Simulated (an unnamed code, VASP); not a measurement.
# GaN: VASP beside the unnamed code, part 2 of 3

Aim: how closely do two programs agree when they are given the same cell, functional and k mesh? The cell is taken from a series of runs on this material, whose earlier steps may have relaxed, scaled, displaced or heated it; both programs get it as it stands.

VASP 6.6.1 and the unnamed code.

So far: The structure; VASP: zone-centre phonons, LDA.

## 2. VASP: zone-centre phonons, LDA (continued)

Level of this step: LDA; plane waves and PAW (N, Ga_d) (VASP).

From OUTCAR (step 2):

```text
ion  position               nearest neighbor table
   1  0.333  0.667  0.376-   4 1.90   4 1.90   4 1.90   3 1.91
   2  0.667  0.333  0.876-   3 1.90   3 1.90   3 1.90   4 1.91
   3  0.333  0.667  0.999-   2 1.90   2 1.90   2 1.90   1 1.91
   4  0.667  0.333  0.499-   1 1.90   1 1.90   1 1.90   2 1.91

  LATTYP: Found a hexagonal cell.
 ALAT       =     3.1087851263
 C/A-ratio  =     1.6307775251

 Subroutine GETGRP returns: Found 12 space group operations
 (whereof  6 operations were pure point group operations)

The static configuration has the point symmetry C_3v.
 The point group associated with its full space group is C_6v.

 Found    135 irreducible k-points:

   k-points           NKPTS =    135   k-points in BZ     NKDIM =    135   number of bands    NBANDS=     24

   dimension x,y,z NGX =    28 NGY =   28 NGZ =   42
   dimension x,y,z NGXF=    56 NGYF=   56 NGZF=   84

   ENCUT  =  600.0 eV  44.10 Ry    6.64 a.u.   6.21  6.21 10.13*2*pi/ulx,y,z

   NELECT =      36.0000    total number of electrons

 k-points in reciprocal lattice and weights: Automatic mesh
   0.00000000  0.00000000  0.00000000       0.001
   0.06666667  0.00000000  0.00000000       0.003
   0.13333333 -0.00000000  0.00000000       0.003
   0.20000000 -0.00000000  0.00000000       0.003
   0.26666667 -0.00000000  0.00000000       0.003
   0.33333333 -0.00000000  0.00000000       0.003
   0.40000000 -0.00000000  0.00000000       0.003
   0.46666667 -0.00000000  0.00000000       0.003
   0.06666667  0.06666667  0.00000000       0.003
[...]
-1.554392563  2.692286894  0.000000000     0.000000000  0.371431441  0.000000000
     0.000000000  0.000000000  5.069736914     0.000000000  0.000000000  0.197248894

 POSITION                                       TOTAL-FORCE (eV/Angst)
 -----------------------------------------------------------------------------------
     -0.00000      1.79486      1.90424        -0.000000      0.000000     -0.001818
      1.55439      0.89743      4.43911         0.000000      0.000000     -0.001818
     -0.00000      1.79486      5.06665        -0.000000      0.000000      0.001818
      1.55439      0.89743      2.53178         0.000000     -0.000000      0.001818
 -----------------------------------------------------------------------------------
    total drift:                                0.000000      0.000000      0.000150

 MACROSCOPIC STATIC DIELECTRIC TENSOR (including local field effects in DFT)
 ------------------------------------------------------
           5.385713     0.000000     0.000000
           0.000000     5.385713     0.000000
           0.000000     0.000000     5.554199
 ------------------------------------------------------

 PIEZOELECTRIC TENSOR (including local field effects)  for field in x, y, z        (C/m^2)
          XX          YY          ZZ          XY          YZ          ZX
  --------------------------------------------------------------------------------
  x     0.00000     0.00000     0.00000    -0.00000     0.00000     0.55329
  y    -0.00000    -0.00000     0.00000     0.00000     0.55329     0.00000
  z     0.49011     0.49011    -0.99947     0.00000    -0.00000     0.00000

 BORN EFFECTIVE CHARGES (including local field effects) (in |e|, cummulative output)
 ---------------------------------------------------------------------------------
 ion    1
    1    -2.55970    -0.00000     0.00000
    2    -0.00000    -2.55970    -0.00000
    3     0.00000     0.00000    -2.69213
 ion    2
    1    -2.55970    -0.00000     0.00000
    2    -0.00000    -2.55970     0.00000
    3    -0.00000     0.00000    -2.69213
 ion    3
    1     2.55970     0.00000    -0.00000
    2     0.00000     2.55970     0.00000
    3     0.00000    -0.00000     2.69213
 ion    4
    1     2.55970     0.00000     0.00000
    2     0.00000     2.55970     0.00000
    3    -0.00000     0.00000     2.69213

 Eigenvectors and eigenvalues of the dynamical matrix
 ----------------------------------------------------

   1 f  =   22.208236 THz   139.538463 2PiTHz  740.787018 cm-1    91.845843 meV
             X         Y         Z           dx          dy          dz
     -0.000000  1.794858  1.904239    -0.000000   -0.000000   -0.704795
      1.554393  0.897429  4.439108     0.000000   -0.000000    0.704795
     -0.000000  1.794858  5.066649     0.000000    0.000000    0.057132
      1.554393  0.897429  2.531780     0.000000    0.000000   -0.057132

   2 f  =   18.362226 THz   115.373271 2PiTHz  612.497940 cm-1    75.940032 meV
             X         Y         Z           dx          dy          dz
     -0.000000  1.794858  1.904239     0.384383    0.536533   -0.000000
      1.554393  0.897429  4.439108    -0.384383   -0.536533    0.000000
     -0.000000  1.794858  5.066649     0.147772    0.206265   -0.000000
      1.554393  0.897429  2.531780    -0.147772   -0.206265   -0.000000

   3 f  =   18.362226 THz   115.373271 2PiTHz  612.497940 cm-1    75.940032 meV
             X         Y         Z           dx          dy          dz
     -0.000000  1.794858  1.904239    -0.536533    0.384383   -0.000000
      1.554393  0.897429  4.439108     0.536533   -0.384383   -0.000000
     -0.000000  1.794858  5.066649    -0.206265    0.147772    0.000000
      1.554393  0.897429  2.531780     0.206265   -0.147772    0.000000

   4 f  =   17.993497 THz   113.056474 2PiTHz  600.198447 cm-1    74.415090 meV
             X         Y         Z           dx          dy          dz
     -0.000000  1.794858  1.904239    -0.375833   -0.524596   -0.000000
      1.554393  0.897429  4.439108    -0.375833   -0.524596   -0.000000
     -0.000000  1.794858  5.066649     0.168338    0.234970    0.000000
      1.554393  0.897429  2.531780     0.168338    0.234970    0.000000

   5 f  =   17.993497 THz   113.056474 2PiTHz  600.198447 cm-1    74.415090 meV
             X         Y         Z           dx          dy          dz
     -0.000000  1.794858  1.904239    -0.524596    0.375833   -0.000000
      1.554393  0.897429  4.439108    -0.524596    0.375833   -0.000000
     -0.000000  1.794858  5.066649     0.234970   -0.168338    0.000000
      1.554393  0.897429  2.531780     0.234970   -0.168338    0.000000

   6 f  =   17.359880 THz   109.075340 2PiTHz  579.063252 cm-1    71.794661 meV
             X         Y         Z           dx          dy          dz
     -0.000000  1.794858  1.904239     0.000000   -0.000000   -0.645245
      1.554393  0.897429  4.439108     0.000000    0.000000   -0.645245
     -0.000000  1.794858  5.066649    -0.000000   -0.000000    0.289239
      1.554393  0.897429  2.531780    -0.000000    0.000000    0.289239

   7 f  =   10.584798 THz    66.506244 2PiTHz  353.070841 cm-1    43.775185 meV
             X         Y         Z           dx          dy          dz
     -0.000000  1.794858  1.904239     0.000000   -0.000000    0.057132
      1.554393  0.897429  4.439108     0.000000    0.000000   -0.057132
     -0.000000  1.794858  5.066649    -0.000000    0.000000    0.704795
      1.554393  0.897429  2.531780     0.000000   -0.000000   -0.704795

   8 f  =    4.070337 THz    25.574682 2PiTHz  135.771829 cm-1    16.833554 meV
             X         Y         Z           dx          dy          dz
     -0.000000  1.794858  1.904239    -0.147767   -0.206269   -0.000000
      1.554393  0.897429  4.439108     0.147767    0.206269   -0.000000
     -0.000000  1.794858  5.066649     0.384368    0.536544   -0.000000
      1.554393  0.897429  2.531780    -0.384368   -0.536544   -0.000000

   9 f  =    4.070337 THz    25.574682 2PiTHz  135.771829 cm-1    16.833554 meV
             X         Y         Z           dx          dy          dz
     -0.000000  1.794858  1.904239     0.206269   -0.147767    0.000000
      1.554393  0.897429  4.439108    -0.206269    0.147767    0.000000
     -0.000000  1.794858  5.066649    -0.536544    0.384368    0.000000
      1.554393  0.897429  2.531780     0.536544   -0.384368    0.000000

  10 f/i=    0.002102 THz     0.013208 2PiTHz    0.070122 cm-1     0.008694 meV
             X         Y         Z           dx          dy          dz
     -0.000000  1.794858  1.904239     0.000000   -0.000000    0.289239
      1.554393  0.897429  4.439108     0.000000   -0.000000    0.289239
     -0.000000  1.794858  5.066649     0.000000   -0.000000    0.645245
      1.554393  0.897429  2.531780     0.000000   -0.000000    0.645245

  11 f/i=    0.003145 THz     0.019759 2PiTHz    0.104896 cm-1     0.013005 meV
             X         Y         Z           dx          dy          dz
     -0.000000  1.794858  1.904239     0.258658   -0.129014   -0.000000
      1.554393  0.897429  4.439108     0.258658   -0.129014   -0.000000
     -0.000000  1.794858  5.066649     0.577482   -0.288038   -0.000000
      1.554393  0.897429  2.531780     0.577482   -0.288038   -0.000000

  12 f/i=    0.003145 THz     0.019759 2PiTHz    0.104896 cm-1     0.013005 meV
             X         Y         Z           dx          dy          dz
     -0.000000  1.794858  1.904239     0.129014    0.258658   -0.000000
      1.554393  0.897429  4.439108     0.129014    0.258658   -0.000000
     -0.000000  1.794858  5.066649     0.288038    0.577482   -0.000000
      1.554393  0.897429  2.531780     0.288038    0.577482   -0.000000

 MACROSCOPIC STATIC DIELECTRIC TENSOR IONIC CONTRIBUTION
 ------------------------------------------------------
           3.619060     0.000000     0.000000
           0.000000     3.619060    -0.000000
           0.000000    -0.000000     4.298514
 ------------------------------------------------------

 ELASTIC MODULI CONTR FROM IONIC RELAXATION (kBar)
 Direction    XX          YY          ZZ          XY          YZ          ZX
 --------------------------------------------------------------------------------
 XX        -971.9869    402.8873    539.7614     -0.0000     -0.0000      0.0000
 YY         402.8873   -971.9869    539.7614     -0.0000     -0.0000     -0.0000
 ZZ         539.7614    539.7614  -1023.8712      0.0000     -0.0000      0.0000
 XY          -0.0000     -0.0000      0.0000   -687.4371      0.0000      0.0000
 YZ           0.0000     -0.0000     -0.0000      0.0000   -248.8697     -0.0000
 ZX           0.0000     -0.0000      0.0000     -0.0000     -0.0000   -267.2623
 --------------------------------------------------------------------------------

 PIEZOELECTRIC TENSOR IONIC CONTR  for field in x, y, z        (C/m^2)
          XX          YY          ZZ          XY          YZ          ZX
  --------------------------------------------------------------------------------
  x     0.00000    -0.00000     0.00000     0.00000    -0.00000    -0.92542
  y     0.00000    -0.00000    -0.00000     0.00000    -0.89301    -0.00000
  z    -1.04066    -1.04066     1.97403    -0.00000     0.00000    -0.00000
```

[end of part 2 of 3]

[Lines on the potential files, build, host, timing and source positions are cut from VASP's logs without a mark.]

[Logs are printed without paths, hosts, clocks, repeated set-up lines and the standing remarks that a program may print on its own settings, such as how far it seeks lower states.]

[Hosts, paths, dates, database ids (printed as entryN), source tags and the programs' standing remarks are cut or masked in the printed files.]

[VASP runs that did not converge can be left out without a line of their own.]
